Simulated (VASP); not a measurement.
# Lattice of Sr2CuO3 across functionals and dispersion corrections, part 2 of 3

How close do the usual functionals, with and without dispersion, come to the cell of Sr2CuO3? The start is a cell from a database of measured crystal structures.

VASP 6.6.1, plane waves and PAW; the level of theory is named at each step.

Still holding for the runs below: This run has no spin polarisation, although Cu can carry a moment. Its electron count is odd, so without a moment it is a metal by construction. The k-mesh is coarse for a metal. Oxides and halides of Cu are often magnetic insulators, and a metal at this level, without U or exact exchange, may be an artefact.

So far. Step 2 (Relaxation with PBEsol): It ends with a largest force of 0.004 eV/Å and a pressure of 0.02 GPa. The volume lies -1.9 % from that of the database's start, which holds the thermal and zero-point expansion of its experiment. The conventional cell has a = 3.494, b = 3.918 and c = 12.507 Å.

### 3. Relaxation with LDA

This step: LDA, no spin polarisation; plane waves and PAW (Sr_sv, Cu, O) (VASP 6.6.1).

LDA, the lowest rung, knows the local density alone.

INCAR reads:

```
SYSTEM = Sr2CuO3
PREC = Accurate
ENCUT = 560
EDIFF = 1E-06
NELM = 100
ISMEAR = -1
SIGMA = 0.05
LREAL = .FALSE.
ALGO = Normal
GGA = CA
NBANDS = 30
LASPH = .TRUE.
LORBIT = 11
LWAVE = .FALSE.
LCHARG = .FALSE.
KPAR = 2
IBRION = 2
NSW = 60
ISIF = 3
EDIFFG = -0.01
```

POSCAR reads:

```
Sr2CuO3
1.0
   -3.5032000000      0.0000000000      0.0000000000
    0.0000000000      3.9159000000      0.0000000000
    1.7516000000     -1.9579500000     -6.3581500000
Sr Cu O
2 1 3
Direct
    0.3521000000      0.8521000000      0.7042000000
    0.6479000000      0.1479000000      0.2958000000
    0.0000000000      0.5000000000      0.0000000000
    0.0000000000      0.0000000000      0.0000000000
    0.1547000000      0.6547000000      0.3094000000
    0.8453000000      0.3453000000      0.6906000000
```

KPOINTS reads:

```
Automatic mesh
0
Gamma
6 6 6
0 0 0
```

PAW data sets: Sr_sv, Cu and O (PBE family, release 64).

Launch:

```sh
mpirun -np 2 vasp_std
```

Log:

```text
[banner, memory and clock lines left out]
running    2 mpi-ranks, on    1 nodes
 distrk:  each k-point on    1 cores,    2 groups
 distr:  one band on    1 cores,    1 groups

 POSCAR found type information on POSCAR SrCuO
 POSCAR found :  3 types and       6 ions
 [... a notice as in an earlier step ...]

 LDA part: xc-table for (Slater(with rela. corr.)+CA(PZ))
 , standard interpolation
 POSCAR, INCAR and KPOINTS ok, starting setup
 FFT: planning ... GRIDC
 FFT: planning ... GRID_SOFT
 FFT: planning ... GRID
 WAVECAR not read
 entering main loop
       N       E                     dE             d eps       ncg     rms          rms(c)
DAV:   1     0.502398209975E+03    0.50240E+03   -0.24362E+04  2768   0.192E+03
DAV:   2     0.177139210228E+02   -0.48468E+03   -0.45417E+03  3074   0.470E+02
DAV:   3    -0.455474647370E+02   -0.63261E+02   -0.61431E+02  4294   0.157E+02
DAV:   4    -0.482282683109E+02   -0.26808E+01   -0.26532E+01  3896   0.298E+01
DAV:   5    -0.483771761980E+02   -0.14891E+00   -0.14861E+00  4362   0.609E+00    0.351E+01
DAV:   6    -0.487428746214E+02   -0.36570E+00   -0.13045E+02  3632   0.172E+02    0.293E+01
DAV:   7    -0.393858592618E+02    0.93570E+01   -0.30977E+01  4032   0.105E+02    0.172E+01
DAV:   8    -0.402062502894E+02   -0.82039E+00   -0.10802E+01  3824   0.948E+01    0.883E+00
DAV:   9    -0.391539362939E+02    0.10523E+01   -0.68457E+00  3790   0.578E+01    0.266E+00
DAV:  10    -0.390967269412E+02    0.57209E-01   -0.86741E-01  4338   0.195E+01    0.750E-01
DAV:  11    -0.391047932536E+02   -0.80663E-02   -0.94407E-02  3492   0.167E+00    0.893E-01
DAV:  12    -0.391055895367E+02   -0.79628E-03   -0.56333E-03  4540   0.351E-01    0.975E-01
DAV:  13    -0.391055012773E+02    0.88259E-04   -0.51550E-03  4162   0.120E+00    0.430E-01
DAV:  14    -0.391033812312E+02    0.21200E-02   -0.56169E-03  4566   0.281E+00    0.494E-01
DAV:  15    -0.391033683945E+02    0.12837E-04   -0.89488E-04  3304   0.188E-01    0.338E-01
DAV:  16    -0.391032548275E+02    0.11357E-03   -0.24388E-04  4230   0.155E-01    0.173E-01
DAV:  17    -0.391032198844E+02    0.34943E-04   -0.74662E-05  4318   0.169E-01    0.836E-02
DAV:  18    -0.391032132141E+02    0.66703E-05   -0.35646E-05  4398   0.967E-02    0.200E-02
DAV:  19    -0.391032131211E+02    0.92935E-07   -0.25762E-06  2930   0.356E-02
   1 F= -.39103213E+02 E0= -.39103148E+02  d E =-.391032E+02
 curvature:   0.00 expect dE= 0.000E+00 dE for cont linesearch  0.000E+00
 trial: gam= 0.00000 g(F)=  0.107E-01 g(S)=  0.313E+00 ort = 0.000E+00 (trialstep = 0.100E+01)
 search vector abs. value=  0.324E+00
 bond charge predicted
       N       E                     dE             d eps       ncg     rms          rms(c)
DAV:   1    -0.427592041721E+02   -0.36560E+01   -0.70765E+01  3260   0.119E+02    0.202E+01
DAV:   2    -0.412740245827E+02    0.14852E+01   -0.30313E+01  3722   0.128E+02    0.858E+00
DAV:   3    -0.392727954405E+02    0.20012E+01   -0.83717E+00  3506   0.866E+01    0.336E+00
DAV:   4    -0.391739434218E+02    0.98852E-01   -0.13627E+00  4782   0.148E+01    0.248E+00
DAV:   5    -0.391592787712E+02    0.14665E-01   -0.16755E-01  5058   0.337E+00    0.249E+00
DAV:   6    -0.391735777876E+02   -0.14299E-01   -0.11282E-01  4600   0.409E+00    0.117E+00
DAV:   7    -0.391622784021E+02    0.11299E-01   -0.56557E-02  4970   0.724E+00    0.334E-01
DAV:   8    -0.391620249652E+02    0.25344E-03   -0.24129E-02  4674   0.221E+00    0.231E-01
DAV:   9    -0.391620994801E+02   -0.74515E-04   -0.25666E-03  4192   0.437E-01    0.632E-02
DAV:  10    -0.391620849692E+02    0.14511E-04   -0.88416E-05  4384   0.191E-01    0.379E-02
DAV:  11    -0.391620708264E+02    0.14143E-04   -0.99626E-05  3986   0.952E-02    0.827E-03
DAV:  12    -0.391620710214E+02   -0.19499E-06   -0.58165E-06  3570   0.408E-02
   2 F= -.39162071E+02 E0= -.39162049E+02  d E =-.588579E-01
[...]
3 F= -.39205315E+02 E0= -.39205281E+02  d E =-.102102E+00
[...]
4 F= -.39205311E+02 E0= -.39205277E+02  d E =-.102098E+00
[...]
5 F= -.39207475E+02 E0= -.39207443E+02  d E =-.216464E-02
[...]
6 F= -.39207687E+02 E0= -.39207655E+02  d E =-.237592E-02
[...]
7 F= -.39207739E+02 E0= -.39207707E+02  d E =-.242873E-02
 curvature:  -0.70 expect dE=-0.109E-03 dE for cont linesearch -0.438E-07
 trial: gam= 0.02195 g(F)=  0.221E-04 g(S)=  0.133E-03 ort =-0.151E-04 (trialstep = 0.102E+01)
 search vector abs. value=  0.156E-03
 bond charge predicted
       N       E                     dE             d eps       ncg     rms          rms(c)
DAV:   1    -0.392091455237E+02   -0.14060E-02   -0.31976E-02  3396   0.245E+00    0.339E-01
DAV:   2    -0.392082029938E+02    0.94253E-03   -0.80356E-03  3640   0.244E+00    0.127E-01
DAV:   3    -0.392078927044E+02    0.31029E-03   -0.20236E-03  3640   0.170E+00    0.895E-02
DAV:   4    -0.392077842157E+02    0.10849E-03   -0.30287E-04  4408   0.529E-01    0.527E-02
DAV:   5    -0.392077786791E+02    0.55366E-05   -0.53727E-05  4736   0.524E-02    0.592E-02
DAV:   6    -0.392077790769E+02   -0.39780E-06   -0.39861E-06  3140   0.137E-02
   8 F= -.39207779E+02 E0= -.39207747E+02  d E =-.396092E-04
 trial-energy change:   -0.000040  1 .order   -0.000080   -0.000157   -0.000002
 step:   1.0348(harm=  1.0348)  dis= 0.00058  next Energy=   -39.207819 (dE=-0.799E-04)
 reached required accuracy - stopping structural energy minimisation
```

Elapsed: 2.9 min, on 2 MPI ranks of Intel Xeon 6975P-C (Granite Rapids), shared host; peak memory 0.52 GiB; 5.7 min of CPU time.

OUTCAR, selected parts (step 3):

```text
The static configuration has the point symmetry D_2h.

 Found     46 irreducible k-points:

   NELECT =      49.0000    total number of electrons

 E-fermi :   3.8652

 k-point     1 :       0.0000    0.0000    0.0000
  band No.  band energies     occupation
    ...
     21       1.8934      2.00000
     22       2.1110      2.00000
     23       2.2954      2.00000
     24       2.3311      2.00000
     25       2.4947      2.00000
     26       5.5649      0.00000
     27       6.8625      0.00000
     28       7.6684      0.00000
     29       9.4411      0.00000
     30       9.4671      0.00000

 k-point     2 :       0.1667    0.0000    0.0000
  band No.  band energies     occupation
    ...
     21       1.7454      2.00000
     22       1.8731      2.00000
     23       2.1714      2.00000
     24       2.2214      2.00000
     25       2.4156      2.00000
     26       6.1116      0.00000
     27       7.4361      0.00000
     28       8.4970      0.00000
     29       9.5836      0.00000
     30       9.9233      0.00000

  Total        0.0065695      0.0054848     -0.0555114      0.0000000      0.0000000      0.0000000
  in kB        0.1271801      0.1061805     -1.0746537      0.0000000      0.0000000      0.0000000
  external PRESSURE =      -0.2804310 kB  Pullay stress =       0.0000000 kB

  energy-cutoff  :      560.00
  volume of cell :       82.76
      direct lattice vectors                 reciprocal lattice vectors
    -3.453772896  0.000000000  0.000000000    -0.289538435 -0.000000000 -0.080777070
    -0.000000000  3.871226209  0.000000000     0.000000000  0.258316085 -0.080777070
     1.726886448 -1.935613105 -6.189875407     0.000000000  0.000000000 -0.161554140

 POSITION                                       TOTAL-FORCE (eV/Angst)
 -----------------------------------------------------------------------------------
      0.00000      1.93561     -4.36975        -0.000000     -0.000000      0.002173
     -1.72689      0.00000     -1.82013         0.000000      0.000000     -0.002173
     -0.00000      1.93561     -0.00000        -0.000000      0.000000      0.000000
      0.00000     -0.00000     -0.00000         0.000000     -0.000000      0.000000
      0.00000      1.93561     -1.91172         0.000000      0.000000      0.008494
     -1.72689      0.00000     -4.27815        -0.000000      0.000000     -0.008494
 -----------------------------------------------------------------------------------
    total drift:                               -0.000000      0.000000      0.000000

  FREE ENERGIE OF THE ION-ELECTRON SYSTEM (eV)
  ---------------------------------------------------
  free  energy   TOTEN  =       -39.2077790769 eV

  energy  without entropy=      -39.2077146108  energy(sigma->0) =      -39.20774684

 total charge
# of ion       s       p       d       tot
------------------------------------------
    1        2.012   5.764   0.286   8.062
    2        2.012   5.764   0.286   8.062
    3        0.444   0.473   9.134  10.051
    4        1.550   3.424   0.000   4.975
    5        1.539   3.410   0.000   4.949
    6        1.539   3.410   0.000   4.949
--------------------------------------------------
tot          9.096  22.245   9.706  41.046

[... 8 parts as in an earlier step ...]

[... 5 further parts left out ...]
```

CONTCAR:

```
Sr2CuO3
   1.00000000000000
    -3.4537728963955185    0.0000000000000000    0.0000000000000000
    -0.0000000000000000    3.8712262090300271    0.0000000000000000
     1.7268864481977593   -1.9356131045150136   -6.1898754070956112
  Sr              Cu              O
     2     1     3
Direct
     0.3529755884361296    0.8529755884361294    0.7059511768722592
     0.6470244115638706    0.1470244115638704    0.2940488231277409
     0.0000000000000000    0.5000000000000000    0.0000000000000000
     0.0000000000000000    0.0000000000000000    0.0000000000000000
     0.1544232094665357    0.6544232094665356    0.3088464189330714
     0.8455767905334644    0.3455767905334643    0.6911535810669286
```

The PAW data sets were made with PBE, though LDA sets exist; this is a small mismatch.

Step by step:

| step | energy less that of the first step (eV) | largest force (eV/Å) | pressure (GPa) | volume (Å³) |
| --- | --- | --- | --- | --- |
| 1 | 0.0000 | 0.2648 | -6.40 | 87.22 |
| 2 | -0.0589 | 0.3419 | 4.83 | 80.09 |
| 3 | -0.1021 | 0.0829 | -0.07 | 82.79 |
| 4 | -0.1021 | 0.0800 | 0.05 | 82.71 |
| 5 | -0.1043 | 0.0191 | 0.13 | 82.65 |
| 6 | -0.1045 | 0.0280 | 0.15 | 82.61 |
| 7 | -0.1045 | 0.0134 | 0.13 | 82.62 |
| 8 | -0.1046 | 0.0085 | -0.03 | 82.76 |

| conventional cell, symmetrised | before | after | change |
| --- | --- | --- | --- |
| a (Å) | 3.503 | 3.454 | -1.4 % |
| b (Å) | 3.916 | 3.871 | -1.1 % |
| c (Å) | 12.716 | 12.380 | -2.6 % |
| volume (Å³/atom) | 14.54 | 13.79 | -5.1 % |

The atoms that moved most (Å, as changes of fractional coordinates times the final cell):

| atom | dx | dy | dz | length |
| --- | --- | --- | --- | --- |
| Sr1 | 0.000 | 0.000 | -0.011 | 0.011 |
| Sr2 | 0.000 | 0.000 | 0.011 | 0.011 |

Final coordinates:

```cif
data_structure
_symmetry_space_group_name_H-M 'P 1'
_symmetry_Int_Tables_number 1
_cell_length_a 3.4538
_cell_length_b 3.8712
_cell_length_c 6.7114
_cell_angle_alpha 106.763
_cell_angle_beta 104.910
_cell_angle_gamma 90.000
_cell_volume 82.76
loop_
_atom_site_label
_atom_site_type_symbol
_atom_site_fract_x
_atom_site_fract_y
_atom_site_fract_z
_atom_site_occupancy
Sr1 Sr 0.35298 0.85298 0.70595 1
Sr2 Sr 0.64702 0.14702 0.29405 1
Cu3 Cu 0.00000 0.50000 0.00000 1
O4 O 0.00000 0.00000 0.00000 1
O5 O 0.15442 0.65442 0.30885 1
O6 O 0.84558 0.34558 0.69115 1
```

This step gave:

```
free energy (TOTEN) : -39.21 eV
Fermi energy        : 3.865 eV
pressure            : -0.02804 GPa
```

It ends at 13.79 Å³/atom, -5.1 % from the start, with -0.03 GPa left. The conventional cell has a = 3.454, b = 3.871 and c = 12.380 Å.

### 4. Relaxation with PBE

This step: PBE, no spin polarisation; plane waves and PAW (Sr_sv, Cu, O) (VASP 6.6.1).

PBE, the usual starting point, adds the gradient of the density.

INCAR, as its differences from that of step 3:

```diff
@@ -9,3 +9,3 @@
 ALGO = Normal
-GGA = CA
+GGA = PE
 NBANDS = 30
```

POSCAR is that of step 3.

KPOINTS is that of step 3.

Launch:

```sh
mpirun -np 2 vasp_std
```

Log:

```text
[banner, memory and clock lines left out]
running    2 mpi-ranks, on    1 nodes
[...]
LDA part: xc-table for (Slater+PW92), standard interpolation
 POSCAR, INCAR and KPOINTS ok, starting setup
[...]
entering main loop
       N       E                     dE             d eps       ncg     rms          rms(c)
DAV:   1     0.511263874796E+03    0.51126E+03   -0.24433E+04  2768   0.192E+03
DAV:   2     0.224683014565E+02   -0.48880E+03   -0.45755E+03  3086   0.472E+02
DAV:   3    -0.410017447399E+02   -0.63470E+02   -0.61746E+02  4262   0.158E+02
DAV:   4    -0.437271628021E+02   -0.27254E+01   -0.27036E+01  3912   0.302E+01
[...]
DAV:  17    -0.343944180060E+02    0.36009E-05   -0.27584E-05  3968   0.473E-02    0.121E-02
DAV:  18    -0.343944157859E+02    0.22201E-05   -0.57088E-06  3796   0.567E-02    0.681E-03
DAV:  19    -0.343944158014E+02   -0.15465E-07   -0.89012E-07  2026   0.152E-02
   1 F= -.34394416E+02 E0= -.34394352E+02  d E =-.343944E+02
[... from here on, the cycles between the ionic steps are left out ...]
   2 F= -.34415434E+02 E0= -.34415354E+02  d E =-.210179E-01
   3 F= -.34417538E+02 E0= -.34417462E+02  d E =-.231220E-01
   4 F= -.34421140E+02 E0= -.34421073E+02  d E =-.360210E-02
   5 F= -.34421781E+02 E0= -.34421721E+02  d E =-.424341E-02
   6 F= -.34421840E+02 E0= -.34421778E+02  d E =-.430185E-02
   7 F= -.34421876E+02 E0= -.34421814E+02  d E =-.363035E-04
 trial-energy change:   -0.000036  1 .order   -0.000039   -0.000062   -0.000017
 step:   1.4691(harm=  1.4691)  dis= 0.00108  next Energy=   -34.421882 (dE=-0.423E-04)
 reached required accuracy - stopping structural energy minimisation
```

Wall time 2.9 min (2 MPI ranks); peak memory 0.59 GiB.

OUTCAR, selected parts (step 4):

```text
  Total       -0.0069235      0.0185618     -0.0139915     -0.0000000      0.0000000      0.0000000
  in kB       -0.1236362      0.3314662     -0.2498517     -0.0000000      0.0000000      0.0000000
  external PRESSURE =      -0.0140072 kB  Pullay stress =       0.0000000 kB

 POSITION                                       TOTAL-FORCE (eV/Angst)
 -----------------------------------------------------------------------------------
      0.00000      1.98923     -4.48552        -0.000000      0.000000      0.001889
     -1.77621      0.00000     -1.86272         0.000000     -0.000000     -0.001889
     -0.00000      1.98923      0.00000         0.000000     -0.000000      0.000000
     -0.00000      0.00000      0.00000         0.000000      0.000000      0.000000
      0.00000      1.98923     -1.96377        -0.000000      0.000000     -0.003433
     -1.77621      0.00000     -4.38448         0.000000     -0.000000      0.003433
 -----------------------------------------------------------------------------------
    total drift:                               -0.000000      0.000000      0.000000

  FREE ENERGIE OF THE ION-ELECTRON SYSTEM (eV)
  ---------------------------------------------------
  free  energy   TOTEN  =       -34.4218759730 eV

  energy  without entropy=      -34.4217527907  energy(sigma->0) =      -34.42181438

[... 2 parts as in an earlier step ...]

[... 2 further parts left out ...]
[key lines of the parts left out:]
E-fermi :   3.5872
```

Relaxation path:

| step | energy less that of the first step (eV) | largest force (eV/Å) | pressure (GPa) | volume (Å³) |
| --- | --- | --- | --- | --- |
| 1 | 0.0000 | 0.1534 | 2.75 | 87.22 |
| 2 | -0.0210 | 0.0945 | -1.04 | 90.41 |
| 3 | -0.0231 | 0.1076 | -0.19 | 89.65 |
| 4 | -0.0267 | 0.0454 | -0.10 | 89.68 |
| 5 | -0.0274 | 0.0265 | 0.03 | 89.70 |
| 6 | -0.0274 | 0.0165 | 0.02 | 89.70 |
| 7 | -0.0275 | 0.0034 | 0.00 | 89.72 |

| conventional cell, symmetrised | before | after | change |
| --- | --- | --- | --- |
| a (Å) | 3.503 | 3.552 | +1.4 % |
| b (Å) | 3.916 | 3.978 | +1.6 % |
| c (Å) | 12.716 | 12.696 | -0.2 % |
| volume (Å³/atom) | 14.54 | 14.95 | +2.9 % |

The atoms that moved most (Å, as changes of fractional coordinates times the final cell):

| atom | dx | dy | dz | length |
| --- | --- | --- | --- | --- |
| Sr1 | 0.000 | 0.000 | -0.015 | 0.015 |
| Sr2 | 0.000 | 0.000 | 0.015 | 0.015 |

The relaxed structure:

```xyz
6
Lattice="-3.5524 0.0000 0.0000 0.0000 3.9785 0.0000 1.7762 -1.9892 -6.3482" Properties=species:S:1:pos:R:3 pbc="T T T"
Sr    0.0000    1.9892   -4.4855
Sr   -1.7762    0.0000   -1.8627
Cu    0.0000    1.9892    0.0000
O     0.0000    0.0000    0.0000
O     0.0000    1.9892   -1.9638
O    -1.7762    0.0000   -4.3845
```

It ends at 14.95 Å³/atom, +2.9 % from the start, with 0.00 GPa left. The conventional cell has a = 3.552, b = 3.978 and c = 12.696 Å.

(Part 2 of 3 ends here.)

[Lines on the potential files, build, host, timing and source positions are cut from VASP's logs without a mark.]

[Logs are printed without paths, hosts, clocks, repeated set-up lines and the standing remarks that a program may print on its own settings, such as how far it seeks lower states.]

[Hosts, paths, dates, database ids (printed as entryN), source tags and the programs' standing remarks are cut or masked in the printed files.]

[A measured line is paired with the nearest computed mode of its activity, which favours agreement.]

[In band tables of VASP the shares of atoms and orbitals are scaled to a sum of 1 inside the atoms' spheres.]
